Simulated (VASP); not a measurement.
# Be12V (I4/mmm) in VASP: single point with PBE

Aim: the single point of Be12V with PBE.

All numbers are computed with VASP 6.6.1; they aren't measurements. Logs are shortened: lines on timing, memory, paths and dates and some standing lists are left out, and cuts for length are marked.

## Step 1: The structure

The structure is tetragonal, space group I4/mmm (No. 139). The conventional cell has a = 7.220 Å, b = 7.220 Å, c = 4.145 Å, α = 90.00°, β = 90.00°, γ = 90.00°. Be (site symmetry m2m) has 10 Be at 2.10 to 2.35 Å as nearest neighbours. Be (site symmetry m2m) has 9 Be at 2.19 to 2.35 Å as nearest neighbours. Be (site symmetry 2/m) has 10 Be at 2.07 to 2.20 Å as nearest neighbours. Around V (site symmetry 4/mmm) lie 20 Be at 2.52 to 2.76 Å.

The cell comes from a database or a generator and needn't be the stable form of this composition.

## Step 2: Single point, PBE, collinear spin, typed start

Input file INCAR:

```
ALGO     = Normal         # electronic algorithm
EDIFF    = 1E-6           # SCF threshold, eV
ENCUT    = 520            # plane-wave cutoff, eV
GGA      = PE             # functional
ISIF     = 2              # what is computed and relaxed
ISMEAR   = 0              # smearing method
ISPIN    = 2              # spin polarisation
LASPH    = T              # aspherical terms in the spheres
LCHARG   = F              # write CHGCAR
LMAXMIX  = 4              # l up to which the mixer works
LORBIT   = 11             # projections on sites
LREAL    = F              # projectors in reciprocal space
LWAVE    = F              # write WAVECAR
MAGMOM   = 0 0 0 0 0 0 0 0 0 0 0 0 2 # initial moments
NBANDS   = 34             # bands
NELM     = 150            # most SCF steps
PREC     = Accurate       # precision mode
SIGMA    = 0.1            # smearing width, eV
```

Input file KPOINTS:

```
k-points
0
Gamma
  6 6 6
```

Input file POSCAR:

```
Be12V
1.0
   -3.6101927800      3.6101927800      2.0726301700
    3.6101927800     -3.6101927800      2.0726301700
    3.6101927800      3.6101927800     -2.0726301700
Be V
12 1
Direct
    0.2878001300      0.5000000000      0.7878001300
    0.0000000000      0.6515139900      0.6515139900
    0.3484859800      0.0000000000      0.3484859800
    0.6515139900      0.0000000000      0.6515139900
    0.5000000000      0.2878001300      0.7878001300
    0.0000000000      0.5000000000      0.0000000000
    0.7121998700      0.5000000000      0.2121998700
    0.0000000000      0.3484859800      0.3484859800
    0.5000000000      0.7121998700      0.2121998700
    0.5000000000      0.5000000000      0.5000000000
    0.0000000000      0.0000000000      0.5000000000
    0.5000000000      0.0000000000      0.0000000000
    0.0000000000      0.0000000000      0.0000000000
```

Potentials or basis: VASP PAW PBE potentials, release 64 (Be, V_sv).

Started as:

```sh
> cat potpaw_PBE.64/Be/POTCAR potpaw_PBE.64/V_sv/POTCAR > POTCAR
> mpirun -np 1 vasp_std > vasp.out
```

OUTCAR:

```text
EDIFF = 1E-6
   ENCUT = 520
   GGA = PE
   ISIF = 2
   ISMEAR = 0
   ISPIN = 2
   LASPH = T
   LORBIT = 11
   LREAL = F
   NELM = 150
   PREC = Accurate

 ion  position               nearest neighbor table
   1  0.288  0.500  0.788-   6 2.10  10 2.10  12 2.10  11 2.10   9 2.17   5 2.17   4 2.29   4 2.29
                             2 2.35   8 2.35  13 2.58  13 2.58
   2  0.000  0.652  0.652-   8 2.19   6 2.20  11 2.20  12 2.20  10 2.20   5 2.29   5 2.29   7 2.35
                             1 2.35  13 2.52
   3  0.348  0.000  0.348-   4 2.19  10 2.20  11 2.20  12 2.20   6 2.20   7 2.29   7 2.29   9 2.35
                             5 2.35  13 2.52
   4  0.652  0.000  0.652-   3 2.19   6 2.20  11 2.20  12 2.20  10 2.20   1 2.29   1 2.29   5 2.35
                             9 2.35  13 2.52
   5  0.500  0.288  0.788-   6 2.10  10 2.10  12 2.10  11 2.10   7 2.17   1 2.17   2 2.29   2 2.29
                             4 2.35   3 2.35  13 2.58  13 2.58
   6  0.000  0.500  0.000-  12 2.07  12 2.07   9 2.10   1 2.10   5 2.10   7 2.10   3 2.20   8 2.20
                             2 2.20   4 2.20
   7  0.712  0.500  0.212-   6 2.10  10 2.10  11 2.10  12 2.10   9 2.17   5 2.17   3 2.29   3 2.29
                             2 2.35   8 2.35  13 2.58  13 2.58
   8  0.000  0.348  0.348-   2 2.19   6 2.20  10 2.20  11 2.20  12 2.20   9 2.29   9 2.29   7 2.35
                             1 2.35  13 2.52
   9  0.500  0.712  0.212-  10 2.10  11 2.10  12 2.10   6 2.10   1 2.17   7 2.17   8 2.29   8 2.29
                             4 2.35   3 2.35  13 2.58  13 2.58
  10  0.500  0.500  0.500-  11 2.07  11 2.07   7 2.10   9 2.10   1 2.10   5 2.10   8 2.20   3 2.20
                             4 2.20   2 2.20
  11  0.000  0.000  0.500-  10 2.07  10 2.07   1 2.10   7 2.10   9 2.10   5 2.10   3 2.20   8 2.20
                             2 2.20   4 2.20
  12  0.500  0.000  0.000-   6 2.07   6 2.07   7 2.10   9 2.10   1 2.10   5 2.10   8 2.20   3 2.20
                             2 2.20   4 2.20
  13  0.000  0.000  0.000-   3 2.52   8 2.52   4 2.52   2 2.52   9 2.58   1 2.58   5 2.58   7 2.58
                             7 2.58   9 2.58   1 2.58   5 2.58

  LATTYP: Found a body centered tetragonal cell.
 ALAT       =     7.2203855600
 C/A-ratio  =     0.5741051230

  Lattice vectors:

 A1 = (  -3.6101927800,   3.6101927800,   2.0726301700)
 A2 = (   3.6101927800,  -3.6101927800,   2.0726301700)
 A3 = (   3.6101927800,   3.6101927800,  -2.0726301700)

Analysis of symmetry for initial positions (statically):
=====================================================================
 Subroutine PRICEL returns:
 Original cell was already a primitive cell.

 Routine SETGRP: Setting up the symmetry group for a
[... 1008 lines left out ...]

 [... further k-points ...]

 spin component 2

 k-point     1 :       0.0000    0.0000    0.0000
  band No.  band energies     occupation
      1     -57.2909      1.00000
      2     -31.1764      1.00000
      3     -31.1764      1.00000
      4     -31.0404      1.00000
      5      -3.5664      1.00000
      6      -0.0293      1.00000
[... 781 lines left out ...]
     29      12.5363      0.00000
     30      12.6962      0.00000

 [... further k-points ...]

 [bands above 30 left out]

------------------------ aborting loop because EDIFF is reached ----------------------------------------

  FORCE on cell =-STRESS in cart. coord.  units (eV):
  Direction    XX          YY          ZZ          XY          YZ          ZX
  --------------------------------------------------------------------------------------
  -------------------------------------------------------------------------------------
  Total       -0.0956233     -0.0956233     -0.0271975      0.0000000      0.0000000      0.0000000
  in kB       -1.4178543     -1.4178543     -0.4032713      0.0000000      0.0000000      0.0000000
  external PRESSURE =      -1.0796600 kB  Pullay stress =       0.0000000 kB

 VOLUME and BASIS-vectors are now :
 -----------------------------------------------------------------------------
  energy-cutoff  :      520.00
  volume of cell :      108.05
      direct lattice vectors                 reciprocal lattice vectors
    -3.610192780  3.610192780  2.072630170     0.000000000  0.138496759  0.241239372
     3.610192780 -3.610192780  2.072630170     0.138496759  0.000000000  0.241239372
     3.610192780  3.610192780 -2.072630170     0.138496759  0.138496759  0.000000000

 POSITION                                       TOTAL-FORCE (eV/Angst)
 -----------------------------------------------------------------------------------
      3.61019      2.07803      0.00000        -0.000000      0.023781      0.000000
      4.70418      0.00000      0.00000        -0.020206     -0.000000      0.000000
      0.00000      2.51620      0.00000         0.000000      0.020206     -0.000000
      0.00000      4.70418      0.00000        -0.000000     -0.020206      0.000000
      2.07803      3.61019      0.00000         0.023781      0.000000      0.000000
      1.80510     -1.80510      1.03632        -0.000000      0.000000     -0.000000
      0.00000      1.53216      2.07263        -0.000000     -0.023781     -0.000000
      2.51620      0.00000      0.00000         0.020206      0.000000     -0.000000
      1.53216      0.00000      2.07263        -0.023781      0.000000     -0.000000
      1.80510      1.80510      1.03632        -0.000000      0.000000      0.000000
      1.80510      1.80510     -1.03632        -0.000000      0.000000     -0.000000
     -1.80510      1.80510      1.03632        -0.000000      0.000000      0.000000
      0.00000      0.00000      0.00000        -0.000000      0.000000     -0.000000
 -----------------------------------------------------------------------------------
    total drift:                               -0.000009     -0.000009      0.000000

  FREE ENERGIE OF THE ION-ELECTRON SYSTEM (eV)
  ---------------------------------------------------
  free  energy   TOTEN  =       -55.4951125413 eV

  energy  without entropy=      -55.4733999058  energy(sigma->0) =      -55.48425622

 total charge

# of ion       s       p       d       tot
------------------------------------------
    1        0.433   0.796   0.000   1.229
    2        0.402   0.706   0.000   1.109
    3        0.402   0.706   0.000   1.109
    4        0.402   0.706   0.000   1.109
    5        0.433   0.796   0.000   1.229
    6        0.447   0.860   0.000   1.307
    7        0.433   0.796   0.000   1.229
    8        0.402   0.706   0.000   1.109
    9        0.433   0.796   0.000   1.229
   10        0.447   0.860   0.000   1.307
   11        0.447   0.860   0.000   1.307
   12        0.447   0.860   0.000   1.307
   13        2.217   6.193   3.040  11.449
--------------------------------------------------
tot          7.348  15.642   3.040  26.030

 magnetization (x)

# of ion       s       p       d       tot
------------------------------------------
    1       -0.000   0.000   0.000   0.000
    2        0.000  -0.000   0.000  -0.000
    3        0.000  -0.000   0.000  -0.000
    4        0.000  -0.000   0.000  -0.000
    5       -0.000   0.000   0.000   0.000
    6       -0.000   0.000   0.000   0.000
    7       -0.000   0.000   0.000   0.000
    8        0.000  -0.000   0.000  -0.000
    9       -0.000   0.000   0.000   0.000
   10       -0.000   0.000   0.000   0.000
   11       -0.000   0.000   0.000   0.000
   12       -0.000   0.000   0.000   0.000
   13        0.000   0.000   0.003   0.003
--------------------------------------------------
tot          0.000   0.000   0.003   0.003
```

Run time: 5 min. Hardware: 1 thread of Intel Xeon Platinum 8488C (Sapphire Rapids), shared host; peak memory 0.4 GiB.

Results:

```yaml
Free_energy: -55.4951 eV
Pressure: -0.1 GPa
Largest_force: 0.024 eV/Å
Band_gap_on_the_k_mesh: none (metal or under the smearing width)
Net_moment: 0.00 μB per cell
Valence_electrons_inside_the_program's_atomic_spheres: Be 1.23, 1.11, 1.31; V 11.45
```

Forces in eV/Å, atoms in the order of the input:
```
Be   0.000  0.024  0.000
Be  -0.020  0.000  0.000
Be   0.000  0.020  0.000
Be   0.000 -0.020  0.000
Be   0.024  0.000  0.000
Be   0.000  0.000  0.000
Be   0.000 -0.024  0.000
Be   0.020  0.000  0.000
Be  -0.024  0.000  0.000
Be   0.000  0.000  0.000
Be   0.000  0.000  0.000
Be   0.000  0.000  0.000
V    0.000  0.000  0.000
```

Levels at points of the mesh, in eV from the Fermi level:
Spin up:
| k point | band 15 | band 16 | band 17 | band 18 | band 19 | band 20 | band 21 | band 22 | band 23 | band 24 |
| --- | --- | --- | --- | --- | --- | --- | --- | --- | --- | --- |
| (0.00, 0.00, 0.00) | -2.30 | -2.30 | -2.10 | -1.94 | -1.49 | 0.04 | 0.91 | 2.06 | 2.06 | 2.86 |
| (0.50, 0.00, 0.00) | -2.05 | -1.95 | -1.86 | -0.04 | 0.05 | 0.63 | 0.68 | 2.18 | 2.46 | 3.34 |
| (0.50, 0.50, 0.00) | -2.16 | -1.51 | -1.07 | -0.29 | 0.14 | 0.38 | 0.66 | 0.71 | 3.05 | 3.84 |
| (0.50, 0.50, 0.50) | -2.11 | -1.61 | -1.47 | 0.91 | 0.91 | 1.71 | 1.71 | 2.49 | 2.75 | 2.83 |
Spin down:
| k point | band 15 | band 16 | band 17 | band 18 | band 19 | band 20 | band 21 | band 22 | band 23 | band 24 |
| --- | --- | --- | --- | --- | --- | --- | --- | --- | --- | --- |
| (0.00, 0.00, 0.00) | -2.30 | -2.30 | -2.10 | -1.94 | -1.49 | 0.04 | 0.91 | 2.06 | 2.06 | 2.87 |
| (0.50, 0.00, 0.00) | -2.05 | -1.95 | -1.86 | -0.04 | 0.05 | 0.63 | 0.68 | 2.18 | 2.46 | 3.34 |
| (0.50, 0.50, 0.00) | -2.16 | -1.51 | -1.07 | -0.28 | 0.14 | 0.38 | 0.66 | 0.71 | 3.06 | 3.84 |
| (0.50, 0.50, 0.50) | -2.11 | -1.61 | -1.47 | 0.91 | 0.91 | 1.71 | 1.71 | 2.49 | 2.75 | 2.83 |
